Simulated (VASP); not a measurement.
# Fe, density of states: which settings are enough?

Fe, Im-3m (no. 229), 1 atom in the cell. PBE, DFT+U; PAW potentials Fe (PBE set). VASP 6.6.1.

Wanted: density of states by 0.5 eV bins within 4 %; centre of the states within 12 eV below the valence top within 0.01 eV; states at the Fermi level within 4 %.

What the run is for: density of states; Accuracy asked: tight; k mesh of the density: 14 × 14 × 14.

Centre of the states within 12 eV below the valence top: counted from the Fermi level.

POSCAR:
```
Fe
1.0
   -1.4430000000      1.4430000000      1.4430000000
    1.4430000000     -1.4430000000      1.4430000000
    1.4430000000      1.4430000000     -1.4430000000
Fe
1
Direct
    0.0000000000      0.0000000000      0.0000000000
```

The series start from Plane-wave cutoff (eV): 310; k-point mesh: 18 × 18 × 18; Energy points (NEDOS): 2001; Occupations for the DOS: ISMEAR=-5; Electronic threshold (eV): 1e-6; Precision mode (PREC): Accurate. Each series keeps the choices made before it, and each single choice may use up half of a tolerance. Times cover all steps of a run.

## Plane-wave cutoff (eV)

| Plane-wave cutoff (eV) | Density of states by 0.5 eV bins, largest deviation against the largest value | Centre of the states within 12 eV below the valence top (eV) | States at the Fermi level (states/eV/atom) | Time (s) |
|---|---|---|---|---|
| 220 | 6.9 % | -2.924 | 1.021 | 39 |
| 270 | 1.3 % | -2.944 | 1.021 | 50 |
| 310 | 0.8 % | -2.948 | 1.02 | 54 |
| 350 | 0.72 % | -2.950 | 1.022 | 56 |
| 430 | 0.2 % | -2.945 | 1.023 | 97 |
| 540 (reference) | 0 % | -2.945 | 1.024 | 106 |

Chosen: 270, the loosest value from which every tighter one stays within half of the tolerance.

## k-point mesh

| k-point mesh | Density of states by 0.5 eV bins, largest deviation against the largest value | Centre of the states within 12 eV below the valence top (eV) | States at the Fermi level (states/eV/atom) | Time (s) |
|---|---|---|---|---|
| 7 × 7 × 7 | 8.9 % | -2.900 | 1.262 | 24 |
| 9 × 9 × 9 | 5.4 % | -2.935 | 1.072 | 24 |
| 11 × 11 × 11 | 4.8 % | -2.933 | 1.09 | 27 |
| 14 × 14 × 14 | 2.9 % | -2.939 | 1.043 | 33 |
| 18 × 18 × 18 | 1.8 % | -2.944 | 1.021 | 50 |
| 21 × 21 × 21 | 1.5 % | -2.947 | 1.02 | 58 |
| 26 × 26 × 26 | 0.8 % | -2.947 | 1.014 | 90 |
| 31 × 31 × 31 | 0.54 % | -2.949 | 1.011 | 134 |
| 39 × 39 × 39 (reference) | 0 % | -2.949 | 1.01 | 264 |

Chosen: 18 × 18 × 18.

## Energy points (NEDOS)

| Energy points (NEDOS) | Density of states by 0.5 eV bins, largest deviation against the largest value | Centre of the states within 12 eV below the valence top (eV) | States at the Fermi level (states/eV/atom) | Time (s) |
|---|---|---|---|---|
| 301 | 8.3 % | -2.973 | 1.021 | 43 |
| 501 | 2.5 % | -2.959 | 1.044 | 43 |
| 1001 | 0.58 % | -2.949 | 1.028 | 44 |
| 2001 | 1 % | -2.944 | 1.021 | 50 |
| 4001 (reference) | 0 % | -2.941 | 1.017 | 45 |

Chosen: 2001.

## Occupations for the DOS

| Occupations for the DOS | Density of states by 0.5 eV bins, largest deviation against the largest value | Centre of the states within 12 eV below the valence top (eV) | States at the Fermi level (states/eV/atom) | Time (s) |
|---|---|---|---|---|
| ISMEAR=-5 | 0 % | -2.944 | 1.021 | 50 |
| ISMEAR=-4 | 0 % | -2.944 | 1.021 | 44 |
| ISMEAR=0 SIGMA=0.05 | 5 % | -2.936 | 0.9945 | 33 |
| ISMEAR=0 SIGMA=0.1 | 6.1 % | -2.938 | 0.9954 | 32 |
| ISMEAR=-15 SIGMA=0.025 | 0.2 % | -2.945 | 1.021 | 51 |
| ISMEAR=1 SIGMA=0.1 | 5 % | -2.935 | 1.008 | 33 |

Chosen: ISMEAR=-5; no other choice that stays within half of the tolerance saves 30 % of the time.

## Electronic threshold (eV)

| Electronic threshold (eV) | Density of states by 0.5 eV bins, largest deviation against the largest value | Centre of the states within 12 eV below the valence top (eV) | States at the Fermi level (states/eV/atom) | Time (s) |
|---|---|---|---|---|
| 0.001 | 3.8 % | -2.958 | 1.018 | 38 |
| 0.0001 | 0.17 % | -2.945 | 1.02 | 41 |
| 1e-5 | 0.13 % | -2.944 | 1.02 | 43 |
| 1e-6 (reference) | 0 % | -2.944 | 1.021 | 50 |

Chosen: 0.0001.

## Precision mode (PREC)

| Precision mode (PREC) | Density of states by 0.5 eV bins, largest deviation against the largest value | Centre of the states within 12 eV below the valence top (eV) | States at the Fermi level (states/eV/atom) | Time (s) |
|---|---|---|---|---|
| Normal | 0.31 % | -2.944 | 1.021 | 34 |
| Accurate (reference) | 0 % | -2.945 | 1.02 | 41 |

Chosen: Normal.

## All choices together

| Input | Density of states by 0.5 eV bins, largest deviation against the largest value | Centre of the states within 12 eV below the valence top (eV) | States at the Fermi level (states/eV/atom) | Time (s) |
|---|---|---|---|---|
| the program's defaults but for cutoff and precision (naive) | 13 % | -2.992 | 1.28 | 23 |
| chosen settings | 2.6 % | -2.944 | 1.021 | 34 |
| reference settings throughout | 0 % | -2.949 | 1.01 | 531 |

The tolerance is met.

## The input

INCAR.step1:
```
SYSTEM = Fe
ALGO     = Normal         ! electronic algorithm
EDIFF    = 1E-4           ! SCF threshold, eV
ENCUT    = 270            ! plane-wave cutoff, eV
GGA      = PE             ! functional
GGA_COMPAT= .FALSE.      
ISMEAR   = 1              ! smearing method
ISPIN    = 2              ! spin polarisation
LASPH    = .TRUE.         ! aspherical terms in the spheres
LCHARG   = .TRUE.         ! write CHGCAR
LDAU     = .TRUE.         ! DFT+U
LDAUJ    = 0            
LDAUL    = 2              ! shell
LDAUTYPE = 2            
LDAUU    = 3              ! U, eV
LMAXMIX  = 4              ! l up to which the mixer works
LORBIT   = 11             ! projections on sites
LREAL    = .FALSE.        ! projectors in reciprocal space
LWAVE    = .FALSE.        ! write WAVECAR
MAGMOM   = 3              ! initial moments
NBANDS   = 24             ! bands
NELM     = 200            ! most SCF steps
PREC     = Normal         ! precision mode
SIGMA    = 0.1            ! smearing width, eV
```

INCAR.step2, as INCAR.step1 but for:
```
- ISMEAR = 1
- LCHARG = .TRUE.
- SIGMA = 0.1
+ EMAX = 13.5103
+ EMIN = -11.4897
+ ICHARG = 11
+ ISMEAR = -5
+ LCHARG = .FALSE.
+ NEDOS = 2001
```

KPOINTS.step1:
```
k-points
0
Gamma
  14 14 14
```

KPOINTS.step2:
```
Automatic mesh
0
Gamma
  18 18 18
  0 0 0
```

Commands (each step's output is kept before the next begins):
```
cat potpaw_PBE.64/Fe/POTCAR > POTCAR
cp INCAR.step1 INCAR
cp KPOINTS.step1 KPOINTS
mpirun -np 1 vasp_std > vasp.out
cp INCAR.step2 INCAR
cp KPOINTS.step2 KPOINTS
mpirun -np 1 vasp_std > vasp.out
```

Limits: U on an itinerant metal swells the cell and the moments, so these show the settings, not the material.

The chosen input took VASP 6.6.1 34 s on 1 core (Intel Xeon Platinum 8259CL @ 2.50GHz (Skylake/Cascade Lake)), a shared host.

## An input that fails: broadening that wipes out the structure

It runs to its end, but against the unchanged starting input it is off by 23 % in the density of states by 0.5 eV bins, 0.080 eV in the centre of the states within 12 eV below the valence top, 9.2 % in the states at the Fermi level.

Changes against the starting input:
```
(step 2)
- ISMEAR = -5
- NELM = 200
+ ISMEAR = 0
+ NELM = 80
+ SIGMA = 0.5
```
